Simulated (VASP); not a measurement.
# HfV2 (Fd-3m) in VASP: notebook, part 2 of 2

VASP 6.6.1.

## Step 4: Single point, PBEsol

This run uses another cell than the first one, of 15.67 Å³/atom.

INCAR reads:

```
SYSTEM = HfV2
  PREC = Accurate
  ENCUT = 500
  EDIFF = 1E-6
  ISMEAR = 0
  SIGMA = 0.1
  LREAL = .False.
  LASPH = .True.
  NELM = 120
  ALGO = Normal
  ISIF = 2
  LWAVE = .False.
  LCHARG = .False.
  GGA = PS
  NBANDS = 45
  GGA_COMPAT = .False.
```

KPOINTS reads:

```
regular mesh
0
Gamma
  8 8 8
  0 0 0
```

POSCAR reads:

```
HfV2
1.0
    0.0000000000      3.6089370654      3.6089370654
    3.6089370654      0.0000000000      3.6089370654
    3.6089370654      3.6089370654      0.0000000000
Hf V
2 4
Direct
    0.0000000000      0.0000000000      0.0000000000
    0.2500000000      0.2500000000      0.2500000000
    0.6250000000      0.6250000000      0.6250000000
    0.1250000000      0.6250000000      0.6250000000
    0.6250000000      0.6250000000      0.1250000000
    0.6250000000      0.1250000000      0.6250000000
```

Potentials or basis: VASP PAW PBE potentials, release 64 (Hf_pv, V_sv).

The run is started by

```
cat potpaw_PBE.64/Hf_pv/POTCAR potpaw_PBE.64/V_sv/POTCAR > POTCAR
mpirun -np 1 vasp_std > vasp.out
```

OUTCAR:

```text
SYSTEM = HfV2
   PREC = Accurate
   ENCUT = 500
   EDIFF = 1E-6
   ISMEAR = 0
   LREAL = .False.
   LASPH = .True.
   NELM = 120
   ISIF = 2
   GGA = PS

 ion  position               nearest neighbor table
   1  0.000  0.000  0.000-   5 2.99   6 2.99   4 2.99   5 2.99   4 2.99   6 2.99   3 2.99   3 2.99
                             3 2.99   4 2.99   5 2.99   6 2.99   2 3.13   2 3.13   2 3.13   2 3.13
   2  0.250  0.250  0.250-   4 2.99   6 2.99   4 2.99   5 2.99   5 2.99   6 2.99   3 2.99   3 2.99
                             3 2.99   4 2.99   5 2.99   6 2.99   1 3.13   1 3.13   1 3.13   1 3.13
   3  0.625  0.625  0.625-   4 2.55   5 2.55   6 2.55   5 2.55   6 2.55   4 2.55   1 2.99   2 2.99
                             1 2.99   2 2.99   1 2.99   2 2.99
   4  0.125  0.625  0.625-   3 2.55   5 2.55   6 2.55   3 2.55   5 2.55   6 2.55   2 2.99   1 2.99
                             2 2.99   1 2.99   1 2.99   2 2.99
   5  0.625  0.625  0.125-   3 2.55   3 2.55   4 2.55   6 2.55   6 2.55   4 2.55   1 2.99   2 2.99
                             1 2.99   2 2.99   1 2.99   2 2.99
   6  0.625  0.125  0.625-   3 2.55   5 2.55   3 2.55   4 2.55   5 2.55   4 2.55   1 2.99   2 2.99
                             1 2.99   2 2.99   1 2.99   2 2.99

  LATTYP: Found a face centered cubic cell.
 ALAT       =     7.2178741308

  Lattice vectors:

 A1 = (   0.0000000000,   3.6089370654,   3.6089370654)
 A2 = (   3.6089370654,   0.0000000000,   3.6089370654)
 A3 = (   3.6089370654,   3.6089370654,   0.0000000000)

Analysis of symmetry for initial positions (statically):
=====================================================================
 Subroutine PRICEL returns:
 Original cell was already a primitive cell.

 Routine SETGRP: Setting up the symmetry group for a
 face centered cubic supercell.

 Subroutine GETGRP returns: Found 48 space group operations
 (whereof 24 operations were pure point group operations)
 out of a pool of 48 trial point group operations.

The static configuration has the point symmetry T_d .
 The point group associated with its full space group is O_h .

Analysis of symmetry for dynamics (positions and initial velocities):
=====================================================================
 Subroutine PRICEL returns:
 Original cell was already a primitive cell.
[... 145 lines left out ...]
   IVDW    =     0    specifies the selected vdW correction
   LEPSILON=     F    determine dielectric tensor
   LRPA    =     F    only Hartree local field effects (RPA)
 non-spin polarized calculation
 Gauss-broadening in eV      SIGMA  =   0.10
  energy-cutoff  :      500.00
  volume of cell :       94.01
 maximum number of plane-waves:      2421
 NGX is ok and might be reduce to    40
   NGX = 19   NGY = 19   NGZ = 19

 number of electron      72.0000025 magnetization

 Free energy of the ion-electron system (eV)
  ---------------------------------------------------
  ext. energy  EPLUGINS =         0.00000000
  ---------------------------------------------------
  free energy    TOTEN  =       -59.39516370 eV

  energy without entropy =      -59.32972369  energy(sigma->0) =      -59.36244369

 E-fermi :   7.4665     XC(G=0): -12.5536

 val. band max:        7.4452046181   @ k =   0.3750   0.1250   0.0000
 cond. band min:       7.4704656496   @ k =   0.5000   0.2500   0.0000
 fundamental gap:      0.0252610314
 Fermi energy:         7.4665049109

 k-point     1 :       0.0000    0.0000    0.0000
  band No.  band energies     occupation
      1     -55.7103      2.00000
      2     -55.5010      2.00000
      3     -55.5010      2.00000
      4     -55.5010      2.00000
      5     -30.3111      2.00000
      6     -29.8498      2.00000
[... 1141 lines left out ...]
     44      10.1328      0.00000
     45      10.3027      0.00000

 [... further k-points ...]

------------------------ aborting loop because EDIFF is reached ----------------------------------------

  FORCE on cell =-STRESS in cart. coord.  units (eV):
  Direction    XX          YY          ZZ          XY          YZ          ZX
  --------------------------------------------------------------------------------------
  -------------------------------------------------------------------------------------
  Total       -0.1056543     -0.1056543     -0.1056543     -0.0000000      0.0000000      0.0000000
  in kB       -1.8006525     -1.8006525     -1.8006525     -0.0000000      0.0000000      0.0000000
  external PRESSURE =      -1.8006525 kB  Pullay stress =       0.0000000 kB

 VOLUME and BASIS-vectors are now :
 -----------------------------------------------------------------------------
  energy-cutoff  :      500.00
  volume of cell :       94.01
      direct lattice vectors                 reciprocal lattice vectors
     0.000000000  3.608937065  3.608937065    -0.138544949  0.138544949  0.138544949
     3.608937065  0.000000000  3.608937065     0.138544949 -0.138544949  0.138544949
     3.608937065  3.608937065  0.000000000     0.138544949  0.138544949 -0.138544949

 POSITION                                       TOTAL-FORCE (eV/Angst)
 -----------------------------------------------------------------------------------
      0.00000      0.00000      0.00000         0.000000      0.000000      0.000000
      1.80447      1.80447      1.80447        -0.000000     -0.000000     -0.000000
      4.51117      4.51117      4.51117        -0.000000      0.000000     -0.000000
      4.51117      2.70670      2.70670        -0.000000      0.000000     -0.000000
      2.70670      2.70670      4.51117        -0.000000      0.000000     -0.000000
      2.70670      4.51117      2.70670        -0.000000      0.000000     -0.000000
 -----------------------------------------------------------------------------------
    total drift:                                0.000000      0.000000      0.000000

  FREE ENERGIE OF THE ION-ELECTRON SYSTEM (eV)
  ---------------------------------------------------
  free  energy   TOTEN  =       -59.3951637006 eV

  energy  without entropy=      -59.3297236864  energy(sigma->0) =      -59.36244369
```

OSZICAR:

```text
N       E                     dE             d eps       ncg     rms          rms(c)
DAV:   1     0.932937670349E+03    0.93294E+03   -0.41218E+04  2658   0.171E+03
DAV:   2    -0.114987978816E+02   -0.94444E+03   -0.92856E+03  2620   0.570E+02
DAV:   3    -0.640787133715E+02   -0.52580E+02   -0.50951E+02  3572   0.133E+02
DAV:   4    -0.658599048747E+02   -0.17812E+01   -0.17386E+01  3132   0.212E+01
DAV:   5    -0.658996334590E+02   -0.39729E-01   -0.39653E-01  3198   0.334E+00    0.104E+02
DAV:   6    -0.659920217057E+02   -0.92388E-01   -0.11507E+02  3467   0.491E+01    0.167E+01
DAV:   7    -0.631555619120E+02    0.28365E+01   -0.90671E+01  3427   0.385E+01    0.596E+01
DAV:   8    -0.594130695994E+02    0.37425E+01   -0.32879E+01  3332   0.218E+01    0.470E+00
DAV:   9    -0.594014336820E+02    0.11636E-01   -0.88913E-01  3233   0.385E+00    0.227E+00
DAV:  10    -0.593963479322E+02    0.50857E-02   -0.52771E-02  3251   0.103E+00    0.135E+00
DAV:  11    -0.593956531189E+02    0.69481E-03   -0.54904E-03  3557   0.340E-01    0.713E-01
DAV:  12    -0.593951649540E+02    0.48816E-03   -0.12971E-03  3360   0.164E-01    0.656E-02
DAV:  13    -0.593951748441E+02   -0.98901E-05   -0.14140E-04  3564   0.524E-02    0.692E-02
DAV:  14    -0.593951648774E+02    0.99667E-05   -0.89697E-05  3205   0.291E-02    0.169E-02
DAV:  15    -0.593951637185E+02    0.11589E-05   -0.65764E-06  2932   0.103E-02    0.245E-03
DAV:  16    -0.593951637006E+02    0.17864E-07   -0.16608E-07  1759   0.260E-03
   1 F= -.59395164E+02 E0= -.59362444E+02  d E =-.654400E-01
```

It took 2.9 min on 1 thread of AMD EPYC 7R13 (Zen 3), shared host; peak memory 0.25 GiB.

What came out:

- Free energy: -59.3952 eV
- Pressure: -0.2 GPa
- Band gap on the k mesh: zero (bands 36 and 37 overlap by 0.75 eV)

Caveat: the PAW data sets were made with another functional, which shifts forces and pressure a little; spin-orbit coupling is left out, which moves the levels of the heavy elements.

## Step 5: Single point, PBEsol (16.14 Å³/atom)

This run uses another cell than the first one, of 16.14 Å³/atom.

INCAR reads:

```
  ALGO = Normal
  EDIFF = 1E-6
  ENCUT = 500
  GGA = PS
  GGA_COMPAT = False
  ISIF = 2
  ISMEAR = 0
  LASPH = True
  LCHARG = True
  LELF = True
  LREAL = False
  LVHAR = True
  LWAVE = False
  NBANDS = 45
  NELM = 120
  PREC = Accurate
  SIGMA = 0.1
```

KPOINTS reads:

```
k-points
0
Gamma
  8 8 8
```

POSCAR, as its differences from that of step 4:

```diff
@@ -2,5 +2,5 @@
 1.0
-    0.0000000000      3.6089370654      3.6089370654
-    3.6089370654      0.0000000000      3.6089370654
-    3.6089370654      3.6089370654      0.0000000000
+    0.0000000000      3.6446714395      3.6446714395
+    3.6446714395      0.0000000000      3.6446714395
+    3.6446714395      3.6446714395      0.0000000000
 Hf V
```

The run is started by

```
cat potpaw_PBE.64/Hf_pv/POTCAR potpaw_PBE.64/V_sv/POTCAR > POTCAR
mpirun -np 1 vasp_std > vasp.out
```

Wall time 3.3 min (1 thread of AMD EPYC 7R13 (Zen 3), shared host); peak memory 0.25 GiB.

It converged, with:

- Free energy: -59.3546 eV
- Pressure: -4.5 GPa
- Band gap on the k mesh: zero (bands 36 and 37 overlap by 0.69 eV)

Levels at points of the mesh, in eV from the Fermi level:
```
           k point  band 34  band 35  band 36  band 37  band 38  band 39
(0.00, 0.00, 0.00)    -0.31     0.48     0.48     0.48     1.68     1.68
(0.50, 0.00, 0.00)    -0.26    -0.26     0.02     0.04     0.04     2.06
(0.50, 0.50, 0.00)    -0.38    -0.34    -0.34    -0.04    -0.04     0.63
```

Caveat: the cell stands under tension; the PAW data sets were made with another functional, which shifts forces and pressure a little; spin-orbit coupling is left out, which moves the levels of the heavy elements.

## Step 6: Overview

| cell | gap on the mesh (eV) | pressure (GPa) |
| --- | --- | --- |
| a = 5.000 Å, angles 60.0°, 6 atoms | none | 10.7 |
| a = 5.052 Å, angles 60.0°, 6 atoms | none | 4.9 |
| a = 5.104 Å, angles 60.0°, 6 atoms | none | -0.2 |
| a = 5.154 Å, angles 60.0°, 6 atoms | none | -4.5 |

Alike in all rows: task single point; level PBEsol; potentials or basis VASP PAW PBE potentials, release 64 (Hf_pv, V_sv); no spin polarisation; k mesh 8 × 8 × 8; cutoff (eV) 500; smearing gaussian 0.1 eV.

Caveats: the PAW data sets were made with another functional, which shifts forces and pressure a little; spin-orbit coupling is left out, which moves the levels of the heavy elements; the cell stands under pressure (at least some runs); the cell stands under tension (at least some runs).

Absolute energies hang on the potentials; compare differences alone.

The gap in the log of VASP goes by the Fermi energy; the results here count the filled bands.